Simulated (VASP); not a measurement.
# CaZn (P1) in VASP: single point with PBEsol

Aim: the single point of CaZn with PBEsol.

All numbers are computed with VASP 6.6.1; they aren't measurements. Logs are shortened: lines on timing, memory, paths and dates and some standing lists are left out, and cuts for length are marked.

### Step 1. The cell of the first run

The typed cell holds 16 atoms: a = 7.297 Å, b = 7.297 Å, c = 7.297 Å, α = 90.00°, β = 90.00°, γ = 90.00°.

### Step 2. Single point, PBEsol

INCAR

```
ALGO = Normal ; EDIFF = 1E-7
ENCUT = 520 ; GGA = PS
ISIF = 2 ; ISMEAR = -1
LASPH = True ; LCHARG = True
LELF = True ; LREAL = Auto
LVHAR = True ; LWAVE = False
NBANDS = 102 ; NELM = 100
PREC = Accurate ; SIGMA = 0.05
```

KPOINTS

```
Automatic mesh
0
Gamma
  2 2 2
  0.5 0.5 0.5
```

POSCAR

```
CaZn
1.0
    0.0000000000      0.0000000000      7.2973674400
    7.2973674400      0.0000000000      0.0000000000
    0.0000000000      7.2973674400      0.0000000000
Ca Zn
8 8
Direct
   -0.0031318143      0.0158812066      0.0016118141
    0.4917223957      0.0088470261      0.0071614867
    0.0202224982     -0.0050423663      0.4886985655
    0.5182490852      0.0036076024      0.5039402264
    0.0117135393      0.4910605132     -0.0231118964
    0.4906788687      0.4880187313     -0.0104756956
   -0.0114575565      0.5128660480      0.4879463765
    0.5080196428      0.4957319238      0.4861601158
    0.2642879115      0.2724953918      0.2498969683
    0.7498482220      0.2535011448      0.2424346882
    0.2529291577      0.2371901942      0.7239969816
    0.7581686198      0.2623369339      0.7401952888
    0.2445721714      0.7322339246      0.2744836431
    0.7501321600      0.7285195714      0.2328446545
    0.2514325906      0.7612595975      0.7457863462
    0.7640466299      0.7852289263      0.7480248247
```

Potentials or basis: VASP PAW PBE potentials, release 64 (Ca_sv, Zn).

Started as:

```console
$ cat potpaw_PBE.64/Ca_sv/POTCAR potpaw_PBE.64/Zn/POTCAR > POTCAR
$ mpirun -np 1 vasp_std > vasp.out
```

OUTCAR:

```text
EDIFF = 1E-7
   ENCUT = 520
   GGA = PS
   ISIF = 2
   ISMEAR = -1
   LASPH = True
   LREAL = Auto
   NELM = 100
   PREC = Accurate

 ion  position               nearest neighbor table
   1  0.997  0.016  0.002-  16 3.02  10 3.06
   2  0.492  0.009  0.007-   9 3.10
   3  0.020  0.995  0.489-  13 2.97  11 2.99  15 3.05  16 3.07
   4  0.518  0.004  0.504-  16 2.99  11 3.04  12 3.10
   5  0.012  0.491  0.977-  12 3.03
   6  0.491  0.488  0.990-   9 2.97
   7  0.989  0.513  0.488-  13 2.91  14 2.99  12 3.09
   8  0.508  0.496  0.486-   9 2.96  13 3.01  10 3.07  14 3.07  12 3.11
   9  0.264  0.272  0.250-   8 2.96   6 2.97   2 3.10
  10  0.750  0.254  0.242-   1 3.06   8 3.07
  11  0.253  0.237  0.724-   3 2.99   4 3.04
  12  0.758  0.262  0.740-   5 3.03   7 3.09   4 3.10   8 3.11
  13  0.245  0.732  0.274-   7 2.91   3 2.97   8 3.01
  14  0.750  0.729  0.233-   7 2.99   8 3.07
  15  0.251  0.761  0.746-   3 3.05
  16  0.764  0.785  0.748-   4 2.99   1 3.02   3 3.07

  LATTYP: Found a simple cubic cell.
 ALAT       =     7.2973674400

  Lattice vectors:

 A1 = (   0.0000000000,   0.0000000000,   7.2973674400)
 A2 = (   7.2973674400,   0.0000000000,   0.0000000000)
 A3 = (   0.0000000000,   7.2973674400,   0.0000000000)

Analysis of symmetry for initial positions (statically):
=====================================================================
 Subroutine PRICEL returns:
 Original cell was already a primitive cell.

 Routine SETGRP: Setting up the symmetry group for a
 simple cubic supercell.

 Subroutine GETGRP returns: Found  1 space group operations
 (whereof  1 operations were pure point group operations)
 out of a pool of 48 trial point group operations.

The static configuration has the point symmetry C_1 .

Analysis of symmetry for dynamics (positions and initial velocities):
=====================================================================
 Subroutine PRICEL returns:
 Original cell was already a primitive cell.

 Routine SETGRP: Setting up the symmetry group for a
 simple cubic supercell.

 Subroutine GETGRP returns: Found  1 space group operations
 (whereof  1 operations were pure point group operations)
 out of a pool of 48 trial point group operations.

The dynamic configuration has the point symmetry C_1 .

 Subroutine INISYM returns: Found  1 space group operations
 (whereof  1 operations are pure point group operations),
 and found     1 'primitive' translations

----------------------------------------------------------------------------------------

                                     Primitive cell

  volume of cell :     388.5963

  direct lattice vectors                    reciprocal lattice vectors
     0.000000000  0.000000000  7.297367440     0.000000000  0.000000000  0.137035720
     7.297367440  0.000000000  0.000000000     0.137035720  0.000000000  0.000000000
     0.000000000  7.297367440  0.000000000     0.000000000  0.137035720  0.000000000

  length of vectors
     7.297367440  7.297367440  7.297367440     0.137035720  0.137035720  0.137035720

  position of ions in fractional coordinates (direct lattice)
     0.996868186  0.015881207  0.001611814
     0.491722396  0.008847026  0.007161487
     0.020222498  0.994957634  0.488698566
     0.518249085  0.003607602  0.503940226
     0.011713539  0.491060513  0.976888104
     0.490678869  0.488018731  0.989524304
[... 8 lines left out ...]
     0.251432591  0.761259598  0.745786346
     0.764046630  0.785228926  0.748024825

  ion indices of the primitive-cell ions
   primitive index   ion index
                 1           1
                 2           2
                 3           3
                 4           4
                 5           5
                 6           6
[... 8 lines left out ...]
                15          15
                16          16

----------------------------------------------------------------------------------------

 KPOINTS: Automatic mesh

Automatic generation of k-mesh.
 Grid dimensions read from file:
 generate k-points for:    2    2    2

 Generating k-lattice:

  Cartesian coordinates                     Fractional coordinates (reciprocal lattice)
     0.000000000  0.000000000  0.068517860     0.500000000  0.000000000  0.000000000
     0.068517860  0.000000000  0.000000000     0.000000000  0.500000000  0.000000000
     0.000000000  0.068517860  0.000000000     0.000000000  0.000000000  0.500000000

  Length of vectors
     0.068517860  0.068517860  0.068517860

  Shift w.r.t. Gamma in fractional coordinates (k-lattice)
     0.500000000  0.500000000  0.500000000

 Subroutine IBZKPT returns following result:
 ===========================================

 Found      4 irreducible k-points:

 Following reciprocal coordinates:
            Coordinates               Weight
  0.250000  0.250000  0.250000      2.000000
 -0.250000  0.250000  0.250000      2.000000
 -0.250000 -0.250000  0.250000      2.000000
  0.250000 -0.250000  0.250000      2.000000
   k-points           NKPTS =      4   k-points in BZ     NKDIM =      4   number of bands    NBANDS=    102
   number of dos      NEDOS =    301   number of ions     NIONS =     16
   total plane-waves  NPLWV = 157464
   dimension x,y,z NGX =    54 NGY =   54 NGZ =   54
   dimension x,y,z NGXF=   108 NGYF=  108 NGZF=  108
   ions per type =               8   8
   NGX,Y,Z   is equivalent  to a cutoff of  12.30, 12.30, 12.30 a.u.
   NGXF,Y,Z  is equivalent  to a cutoff of  24.60, 24.60, 24.60 a.u.
 SYSTEM =  unknown system
   PREC   = accura    normal or accurate (medium, high low for compatibility)
   ISTART =      0    job   : 0-new  1-cont  2-samecut
   ICHARG =      2    charge: 1-file 2-atom 10-const
   ISPIN  =      1    spin polarized calculation?
   LNONCOLLINEAR =      F non collinear calculations
   LSORBIT =      F    spin-orbit coupling
   LASPH  =      T    aspherical Exc in radial PAW
   ENCUT  =  520.0 eV  38.22 Ry    6.18 a.u.  13.57 13.57 13.57*2*pi/ulx,y,z
   NELM   =    100;   NELMIN=  2; NELMDL= -5     # of ELM steps
   EDIFF  = 0.1E-06   stopping-criterion for ELM
   LREAL  =      T    real-space projection
   EDIFFG = 0.1E-05   stopping-criterion for IOM
   NSW    =      0    number of steps for IOM
   IBRION =     -1    ionic relax: 0-MD 1-quasi-New 2-CG
   NFREE  =      0    steps in history (QN), initial steepest desc. (CG)
   ISIF   =      2    stress and relaxation
   ISYM   =      2    0-nonsym 1-usesym 2-fastsym
   POTIM  = 0.5000    time-step for ionic-motion
   TEBEG  =    0.0;   TEEND  =   0.0 temperature during run
   PSTRESS=    0.0 pullay stress
   NELECT =     176.0000    total number of electrons
   NUPDOWN=      -1.0000    fix difference up-down
   EMIN   =  10.00;   EMAX   =-10.00  energy-range for DOS
   EFERMI =   0.00;   METHOD = LEGACY
   ISMEAR =    -1;   SIGMA  =   0.05  broadening in eV -4-tet -1-fermi 0-gaus
   EFERMI_NEDOS =   21; number of points for ismear=-14 and -15
   IALGO  =     38    algorithm
   IMIX   =      4    mixing-type and parameters
     AMIX     =   0.40;   BMIX     =  1.00
     AMIX_MAG =   1.60;   BMIX_MAG =  1.00
  volume/ion in A,a.u.               =      24.29       163.90
  Fermi-wavevector in a.u.,A,eV,Ry     =   1.257225  2.375810 21.505552  1.580613
  Thomas-Fermi vector in A             =   2.390894
   LORBIT       =      0    0 simple, 1 ext, 2 COOP (PROOUT), +10 PAW based schemes
   GGA     = PS    functional components
   LHFCALC =     F    Hartree Fock is set to
   AEXX    =    0.0000 exact exchange contribution
   IVDW    =     0    specifies the selected vdW correction
   LEPSILON=     F    determine dielectric tensor
   LRPA    =     F    only Hartree local field effects (RPA)
 non-spin polarized calculation
  energy-cutoff  :      520.00
  volume of cell :      388.60
 maximum number of plane-waves:     10486
 NGX is ok and might be reduce to    54
   NGX = 27   NGY = 27   NGZ = 27

 number of electron     176.0000011 magnetization

 Free energy of the ion-electron system (eV)
  ---------------------------------------------------
  ext. energy  EPLUGINS =         0.00000000
  ---------------------------------------------------
  free energy    TOTEN  =       -32.14393079 eV

  energy without entropy =      -31.94918361  energy(sigma->0) =      -32.04655720

 E-fermi :   2.2707     XC(G=0):  -9.6095

 val. band max:        2.2023773050   @ k =   0.2500   0.2500   0.2500
 cond. band min:       2.3535222977   @ k =   0.2500   0.2500   0.2500
 fundamental gap:      0.1511449927
 Fermi energy:         2.2707418379

 k-point     1 :       0.2500    0.2500    0.2500
  band No.  band energies     occupation
      1     -38.3783      2.00000
      2     -38.3417      2.00000
      3     -38.3295      2.00000
      4     -38.3138      2.00000
      5     -38.2859      2.00000
      6     -38.2418      2.00000
[... 92 lines left out ...]
     99       4.6860      0.00000
    100       4.7290      0.00000

 k-point     2 :      -0.2500    0.2500    0.2500
  band No.  band energies     occupation
      1     -38.3783      2.00000
      2     -38.3417      2.00000
      3     -38.3295      2.00000
      4     -38.3138      2.00000
      5     -38.2859      2.00000
      6     -38.2418      2.00000
[... 92 lines left out ...]
     99       4.6466      0.00000
    100       4.7220      0.00000

 k-point     3 :      -0.2500   -0.2500    0.2500
  band No.  band energies     occupation
      1     -38.3783      2.00000
      2     -38.3417      2.00000
      3     -38.3295      2.00000
      4     -38.3138      2.00000
      5     -38.2859      2.00000
      6     -38.2418      2.00000
[... 92 lines left out ...]
     99       4.7139      0.00000
    100       4.7241      0.00000

 k-point     4 :       0.2500   -0.2500    0.2500
  band No.  band energies     occupation
      1     -38.3783      2.00000
      2     -38.3417      2.00000
      3     -38.3295      2.00000
      4     -38.3138      2.00000
      5     -38.2859      2.00000
      6     -38.2418      2.00000
[... 92 lines left out ...]
     99       4.6980      0.00000
    100       4.7098      0.00000
 [bands above 100 left out]

------------------------ aborting loop because EDIFF is reached ----------------------------------------

  FORCE on cell =-STRESS in cart. coord.  units (eV):
  Direction    XX          YY          ZZ          XY          YZ          ZX
  --------------------------------------------------------------------------------------
  -------------------------------------------------------------------------------------
  Total       -1.6903864     -1.8590337     -1.4950575      0.0115626      0.1063822      0.2913523
  in kB       -6.9694409     -7.6647712     -6.1641021      0.0476726      0.4386126      1.2012416
  external PRESSURE =      -6.9327714 kB  Pullay stress =       0.0000000 kB

 VOLUME and BASIS-vectors are now :
 -----------------------------------------------------------------------------
  energy-cutoff  :      520.00
  volume of cell :      388.60
      direct lattice vectors                 reciprocal lattice vectors
     0.000000000  0.000000000  7.297367440     0.000000000  0.000000000  0.137035720
     7.297367440  0.000000000  0.000000000     0.137035720  0.000000000  0.000000000
     0.000000000  7.297367440  0.000000000     0.000000000  0.137035720  0.000000000

 POSITION                                       TOTAL-FORCE (eV/Angst)
 -----------------------------------------------------------------------------------
      0.11589      0.01176      7.27451        -0.266666     -0.085927      0.190621
      0.06456      0.05226      3.58828        -0.192325     -0.099279      0.095079
      7.26057      3.56621      0.14757         0.394612      0.035944     -0.369242
      0.02633      3.67744      3.78185        -0.073200     -0.253310     -0.115168
      3.58345      7.12871      0.08548         0.331226      0.303863     -0.199804
      3.56125      7.22092      3.58066         0.333683     -0.136544      0.349723
[... 8 lines left out ...]
      5.55519      5.44228      1.83480         0.003436     -0.147916     -0.023596
      5.73010      5.45861      5.57553        -0.295085      0.128406     -0.018901
 -----------------------------------------------------------------------------------
    total drift:                               -0.002762     -0.002050     -0.002361

  FREE ENERGIE OF THE ION-ELECTRON SYSTEM (eV)
  ---------------------------------------------------
  free  energy   TOTEN  =       -32.1439307862 eV

  energy  without entropy=      -31.9491836144  energy(sigma->0) =      -32.04655720
```

It took 2.6 min on 1 thread of Intel Xeon 6975P-C (Granite Rapids), shared host; peak memory 0.43 GiB.

Results:

- Free energy: -32.1439 eV
- Pressure: -0.7 GPa
- Largest force: 0.542 eV/Å

Forces in eV/Å, atoms in the order of the input:
```
Ca  -0.267 -0.086  0.191
Ca  -0.192 -0.099  0.095
Ca   0.395  0.036 -0.369
Ca  -0.073 -0.253 -0.115
Ca   0.331  0.304 -0.200
Ca   0.334 -0.137  0.350
Ca  -0.411  0.179  0.247
Ca   0.191  0.368 -0.124
Zn  -0.102  0.162 -0.221
Zn   0.167 -0.017 -0.002
Zn   0.089  0.081 -0.027
Zn  -0.385  0.071 -0.054
Zn   0.042 -0.452  0.246
Zn   0.174 -0.137  0.026
Zn   0.003 -0.148 -0.024
Zn  -0.295  0.128 -0.019
```

Caveat: the k points lie up to 0.43 Å⁻¹ apart; the atoms stand as in a frame of molecular dynamics; the PAW data sets were made with another functional, which shifts forces and pressure a little.
